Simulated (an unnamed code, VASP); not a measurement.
# SiC (Moissanite 3C) in two plane-wave programs

Wanted: the spread between two codes on one cell, functional and k mesh. The cell is taken from a series of runs on this material, whose earlier steps may have relaxed, scaled, displaced or heated it; both programs get it as it stands.

Calculated with the unnamed code; plane waves, with VASP 6.6.1 beside it; LDA.

## (1) The starting structure

Symmetry: F-43m, No. 216, cubic system. Conventional cell: a = 4.351 Å, b = 4.351 Å, c = 4.351 Å, α = 90.00°, β = 90.00°, γ = 90.00°. Si has 4 C at 1.88 Å nearest. Nearest to C lie 4 Si at 1.88 Å. Farther neighbours are not listed.

## (2) the unnamed code: zone-centre phonons, LDA

The unnamed code runs on its default PAW (the set named soft_2) files.

Second derivatives magnify differences that forces hide, and they need a tight electronic threshold.

The input, input.yaml:

```yaml
crystal:
  lattice:
    - [0.0, 2.175252878, 2.175252878]
    - [2.175252878, 0.0, 2.175252878]
    - [2.175252878, 2.175252878, 0.0]
  atoms:
    - { symbol: Si, position: [0.0, 0.0, 0.0] }
    - { symbol: C, position: [0.25, 0.25, 0.25] }
kpoints:
  mp_grid: { grid: [12, 12, 12] }
hamiltonian:
  xc: lda
scf:
  occupations: { method: fixed }
output:
  eigenvalues: true
phonons:
  method: dfpt
  dielectric: true
  rigid_motions: translations
  qmesh: [4, 4, 4]
  temperatures: { t_max: 1000, t_step: 50 }
  qpath:
    path:
      - [[0.0, 0.0, 0.0], [-0.5, -0.5, 0.0], [-0.375, -0.375, 0.25]]
      - [[-0.375, 0.0, 0.375], [0.0, 0.0, 0.0], [0.0, 0.0, 0.5], [-0.5, -0.25, 0.25], [-0.5, -0.5, 0.0]]
    npoints: 10
```

On the command line:

```console
dft run input.yaml --threads 4 --pin off --max-ram 8192MiB --backend cpu --events-out ev --progress --plain --runs-dir out
```

Numbers of over 12 decimals in the logs are rounded to 6 here.

Output:

```text
Warning: phonons: the dynamical matrix that this run interpolates holds no multipole term above the dipole-dipole one, and a site of this crystal is no centre of inversion, so its interpolated transverse optical and acoustic branches and sound speeds can stay off near Gamma, and the density of states and the thermodynamics with them. What a run solves at a wave vector of phonons.qpoints, Gamma apart, where the deck admits one, is free of this, and under fd what a larger phonons.supercell samples
Engine: dft, aarch64-unknown-linux-gnu
Pseudopotentials: kind: paw
Pseudopotential: Si, paw, valence charge 4, recommended cutoff 420 eV (normal), Si.paw
Pseudopotential: C, paw, valence charge 4, recommended cutoff 420 eV (normal), C.paw
Functional definition: SPW92
  exchange = slater_x
  correlation = pw_c
Crystal: 2 atoms, lattice volume = 20.585 Å³
Basis set: ecut = 420 eV, 411 PW (Γ), exchange–correlation on 48×48×48 points (8 copies of the dense FFT grid, shifted against one another)
Bands: 8, of which v1, the nominal top of the filled ones, is band 4 counted from 1 (3 counted from 0)
Symmetry: 24 space group operations
k-points: 280 of 1728 (irreducible under 4 space group operations, time reversal used)
Non-local potential: Si, projectors of the file, l = 0: 2, l = 1: 2, l = 2: 2
Non-local potential: C, projectors of the file, l = 0: 2, l = 1: 2, l = 2: 1
PAW form: soft (Blöchl's): semilocal exchange-correlation on the pseudo side does not see the compensation charge
PAW frozen core: Si, regenerated for the run's functional, and the local potential with it (the file was generated under x = pbe(κ = 0.804, μ = 0.219515), c = pbe(β = 0.066725))
PAW frozen core: C, regenerated for the run's functional, and the local potential with it (the file was generated under x = pbe(κ = 0.804, μ = 0.219515), c = pbe(β = 0.066725))
PAW one-centre angular grid: Si, 110 points (default); XC on 64 Gauss nodes
PAW one-centre angular grid: C, 110 points (default); XC on 64 Gauss nodes
Initial density: superposition of atomic densities (neutral atoms: chi_scale 0, normalization atom), corrected by the library's trained network
Initial wavefunctions: pseudopotential atomic-orbital guess
Functional: x = slater, c = lda
SCF iter   1: F=—  HF=-852.201264 eV  |F-HF|=—  |Δ(HF+E_count)|=         —  Δρ=7.63e-3  dr2=1.24e-2  ethr=1.77e-3  ⟨swp⟩=4.6  Hψ=15858  notcnv=0  defer=497
preconditioner: auto → none  [insulator: Δε(μ)=1.239 eV  Ē_g=13.931 eV  n_scr=0 (ndim 8)  ℏωp=23.1 eV  f_vac=0.000  ε∞_Penn≈3.8]
SCF iter   2: F=—  HF=-852.197910 eV  |F-HF|=—  |Δ(HF+E_count)|=   3.35e-3  Δρ=3.52e-3  dr2=1.24e-3  ethr=1.54e-4  ⟨swp⟩=2.2  Hψ=5231  notcnv=0  defer=548
SCF iter   3: F=—  HF=-852.197576 eV  |F-HF|=—  |Δ(HF+E_count)|=   3.33e-4  Δρ=1.47e-3  dr2=1.76e-4  ethr=1.55e-5  ⟨swp⟩=2.5  Hψ=3689  notcnv=0  defer=537
SCF iter   4: F=—  HF=-852.197533 eV  |F-HF|=—  |Δ(HF+E_count)|=   4.28e-5  Δρ=2.58e-4  dr2=5.83e-6  ethr=2.20e-6  ⟨swp⟩=1.0  Hψ=2240  notcnv=0  defer=106
SCF iter   5: F=—  HF=-852.197533 eV  |F-HF|=—  |Δ(HF+E_count)|=  5.10e-10  Δρ=1.46e-5  dr2=1.91e-8  ethr=7.28e-8  ⟨swp⟩=1.7  Hψ=2807  notcnv=0
SCF iter   6: F=—  HF=-852.197533 eV  |F-HF|=—  |Δ(HF+E_count)|=   7.30e-7  Δρ=1.54e-6  dr2=1.76e-10  ethr=2.39e-10  ⟨swp⟩=2.1  Hψ=3258  notcnv=0
SCF iter   7: F=-852.197533 eV  HF=-852.197533 eV  |F-HF|=0.00e0  |Δ(HF+E_count)|=  5.71e-11  Δρ=4.74e-8  dr2=2.85e-13  ethr=1.25e-12  ⟨swp⟩=5.8  Hψ=8609  notcnv=0
SCF 1 converged in 7 iterations: F = -852.197533 eV  dr2 = 2.85e-13
  greatest PAW one-centre occupation: 0.638 electrons in one spin orbital (limit 2), on the C atom at site 1 (counted from 0), in its partial waves of l = 0
NSCF: frozen V_eff on 1 k-points
DFPT response loops at Γ: preconditioner auto → none (the input reference at scf.mixing.eps_inf says where Resta's filter doesn't serve); β = 0.50; Broyden in place of MSR1
── the response to a field inside a basis, on 12×12×12 k-points: an SCF that follows is theirs, and a resumed run solves both again ──
Bands: 5, of which v1, the nominal top of the filled ones, is band 4 counted from 1 (3 counted from 0)
k-points: 182 of 1728 (irreducible under 6 space group operations, time reversal used)
Initial density: handed on by an earlier stage of this run
Initial wavefunctions: pseudopotential atomic-orbital guess (no wavefunctions were taken with the density)
Eigensolver: Dense (182 Hₖ)
SCF iter   1: F=—  HF=-852.199919 eV  |F-HF|=—  |Δ(HF+E_count)|=         —  Δρ=5.00e-4  dr2=7.71e-6  ethr=1.00e-1
preconditioner: auto → none  [insulator: Δε(μ)=1.474 eV  Ē_g=10.624 eV  n_scr=0 (ndim 8)  ℏωp=23.1 eV  f_vac=0.000  ε∞_Penn≈5.7]
SCF iter   2: F=—  HF=-852.199920 eV  |F-HF|=—  |Δ(HF+E_count)|=   1.51e-6  Δρ=2.43e-4  dr2=1.70e-6  ethr=9.64e-8
SCF iter   3: F=—  HF=-852.199921 eV  |F-HF|=—  |Δ(HF+E_count)|=   8.09e-7  Δρ=6.10e-5  dr2=3.58e-7  ethr=2.13e-8
SCF iter   4: F=-852.199921 eV  HF=-852.199921 eV  |F-HF|=2.05e-12  |Δ(HF+E_count)|=   6.54e-8  Δρ=4.31e-6  dr2=1.13e-9  ethr=4.47e-9
SCF 1 converged in 4 iterations: F = -852.199921 eV  dr2 = 1.13e-9
DFPT response loops at Γ: mixed as the last ones told, above
NSCF: frozen V_eff on 72 k-points
NSCF: frozen V_eff on 1872 k-points
[...]
E sigma→0 (E₀):  -852.197533 eV
Fermi energy:    9.308686 eV
--- Per-component energies (eV) ---
  E_band       = 27.454966
  E_kinetic    = 135.979300
  E_local      = -105.946260  (includes V_loc(G=0)·N_el)
  E_nonlocal   = 53.979324
  E_hartree    = 31.720027
  E_xc         = -104.797872
  E_vxc        = -109.484810  (∫ρ·V_xc dr)
  E_paw        = -578.004878  (= ΣΔE_a)
  E_vpaw       = -10.512661  (= ΣTr[D̂ρ^β])
  E_aug_tail   = 0.000015  (compensation charges beyond the density's cutoff)
  E_ewald      = -285.274353
  E_core_change = 0.147163  (= ΣΔE_core)
  E_smearing   = -0.000000  (= −TS)
  E_closure    = -0.000000  (closes the sum)
  Σ components = -852.197533   (vs F -852.197533, Δ=0.00e0)
--- Band table (eV; the first three rows and the last of 280) ---
  k-point 0: bands = ["-6.0504", "9.3087", "9.3087", "9.3087", "15.6365", "16.5435", "16.5435", "16.5435"]
  k-point 1: bands = ["-5.9135", "8.5899", "9.2132", "9.2132", "15.8407", "16.7128", "16.7189", "16.7189"]
  k-point 2: bands = ["-5.5068", "6.9525", "8.9771", "8.9771", "15.6535", "17.0603", "17.0603", "17.6251"]
  k-point 279: bands = ["-0.6780", "2.2666", "4.2681", "4.5809", "14.4550", "18.6941", "18.7145", "18.9532"]
--- Phonons (Γ-DFPT): 2 representative perturbations + reference, on 280 of 1728 k-points (Σ response iterations 6) ---
  k mesh reduced under 4 symmetry operations, with k and −k counted as one. Each operation leaves every solved perturbation unchanged. A smaller set is not considered because the run solves the response to a homogeneous field
  ASR residual: 8.031e-6 → 0.000e0 eV/Å²; symmetrization residual: 2.423e-7 eV/Å²
  ASR residual per site (eV/Å²): 3.27e-6 8.03e-6
  Γ frequencies (cm⁻¹): 0.00 0.00 0.00 784.13 784.13 784.13
  ε∞ (high-frequency dielectric tensor):
        6.960533    -0.000000     0.000000
       -0.000000     6.960533     0.000000
        0.000000     0.000000     6.960533
  ε⁰ (static dielectric tensor: ions relaxed, cell fixed):
       10.379222    -0.000000     0.000000
       -0.000000    10.379222     0.000000
        0.000000     0.000000    10.379222
  ε⁰ − ε∞ (ionic part):
        3.418688    -0.000000     0.000000
       -0.000000     3.418688     0.000000
        0.000000     0.000000     3.418688
  softest optical mode at Γ: 784.13 cm⁻¹; the repairs (sum rule, projections) moved no ω² at Γ by more than (0.46 cm⁻¹)²
  Born effective charges Z* (e; rows j = field, columns β = displacement):
    site 0:
         2.71996   -0.00000    0.00000
        -0.00000    2.71996    0.00000
         0.00000    0.00000    2.71996
    site 1:
        -2.71996    0.00000   -0.00000
         0.00000   -2.71996   -0.00000
        -0.00000   -0.00000   -2.71996
  Z* charge neutrality: 1.027e-3 e pre-enforcement
  solved inside a basis spanned on kpoints, on 12×12×12 k-points, its susceptibility summed on 16×16×16: ε∞ is read to err by 2.0e-2, Z* by 9.6e-3 e (field_mesh: kpoints solves on kpoints); Z* is corrected for what the basis lacks
  optical modes at Γ without the LO–TO term, one row a degenerate level:
      ω (cm⁻¹)  modes    IR ((D/Å)²/amu)
        784.13      3            60.8635
  optical modes at Γ + LO–TO along q̂ = [1.0000, 0.0000, 0.0000]:
      ω (cm⁻¹)  modes    IR ((D/Å)²/amu)
        784.13      2            40.5757
        957.52      1            20.2878
  optical modes at Γ + LO–TO along q̂ = [0.0000, 1.0000, 0.0000]:
      ω (cm⁻¹)  modes    IR ((D/Å)²/amu)
        784.13      2            40.5757
        957.52      1            20.2878
  optical modes at Γ + LO–TO along q̂ = [0.0000, 0.0000, 1.0000]:
      ω (cm⁻¹)  modes    IR ((D/Å)²/amu)
        784.13      2            40.5757
        957.52      1            20.2878
--- Phonons (arbitrary-q DFPT): 8 irreducible q on the 4×4×4 mesh ---
  q = [0.0000, 0.0000, 0.0000] (star 1, of the zone-centre solve; hermiticity 2.55e-8, symmetrization 1.12e-15): 0.00 0.00 0.00 784.13 784.13 784.13
  q = [0.0000, 0.0000, 0.2500] (star 8, 2 solved perturbations on 936 of 1728 k-point pairs; hermiticity 2.39e-8, symmetrization 7.94e-15): 195.94 195.94 399.70 769.54 769.54 910.04
  q = [0.0000, 0.0000, -0.5000] (star 4, 2 solved perturbations on 476 of 1728 k-point pairs; hermiticity 4.13e-10, symmetrization 5.97e-15): 260.05 260.05 607.16 756.94 756.94 824.73
  q = [0.0000, 0.2500, 0.2500] (star 6, 4 solved perturbations in 1608 linear systems a pass and spin channel, the states on 510 of 1728 k-point pairs; hermiticity 1.94e-8, symmetrization 3.83e-15): 273.65 273.65 396.50 767.15 767.15 913.53
  q = [0.0000, 0.2500, -0.5000] (star 24, 4 solved perturbations in 5328 linear systems a pass and spin channel, the states on 1728 of 1728 k-point pairs; hermiticity 1.13e-8, symmetrization 3.88e-15): 326.77 401.42 536.81 752.17 761.23 846.82
  q = [0.0000, 0.2500, -0.2500] (star 12, 4 solved perturbations in 2892 linear systems a pass and spin channel, the states on 936 of 1728 k-point pairs; hermiticity 1.41e-8, symmetrization 7.73e-15): 287.72 394.77 481.64 749.49 772.82 864.68
  q = [0.0000, -0.5000, -0.5000] (star 3, 4 solved perturbations in 886 linear systems a pass and spin channel, the states on 280 of 1728 k-point pairs; hermiticity 8.82e-9, symmetrization 1.22e-15): 364.29 364.29 627.14 750.38 750.38 814.92
  q = [0.2500, -0.5000, -0.2500] (star 6, 4 solved perturbations in 1544 linear systems a pass and spin channel, the states on 510 of 1728 k-point pairs; hermiticity 1.06e-8, symmetrization 1.11e-15): 398.57 460.06 530.35 729.76 761.44 842.40
  sum rule: each row above includes the acoustic sum rule's correction from the zone centre's row sums; it moved no ω² by more than (0.43 cm⁻¹)²
  mesh force constants: q→R imaginary residual 1.17e-18; ASR residual 8.031e-6 → 0.000e0 eV/Å²; symmetrization residual 1.066e-14 eV/Å²
  interpolated dispersion: 63 rows × 6 modes
  density of states and harmonic sums: on the 24×24×24 q-mesh, interpolated from the force constants of a 4×4×4 supercell (with the dipole–dipole term)
  largest difference from the sums on the solved wave vectors: F 6.89e-3 eV, S 1.10e-5 and C_V 3.96e-6 eV/K
  zero-point energy: 0.218871 eV/cell   skipped modes (ω ≤ 0): 3   left out of the sums: 3.62e-5 of the cell's modes: C_V's classical limit lies that fraction below 3 k_B per atom; for a crystal, a wire or a layer, F and S can be off by more, and a phonons.interpolated_qmesh denser along its periods is the remedy for the sampling
[key lines of the parts left out:]
SCF converged after 7 iterations
Free energy (F): -852.197533 eV
```

Wall time 49 s (4 threads of Arm Neoverse V2, shared host); peak memory 0.97 GiB.

(Part 1 of 2 ends here.)

[Lines on the potential files, build, host, timing and source positions are cut from VASP's logs without a mark.]

[Logs are printed without paths, hosts, clocks, repeated set-up lines and the standing remarks that a program may print on its own settings, such as how far it seeks lower states.]

[Hosts, paths, dates, database ids (printed as entryN), source tags and the programs' standing remarks are cut or masked in the printed files.]

[VASP runs that did not converge can be left out without a line of their own.]
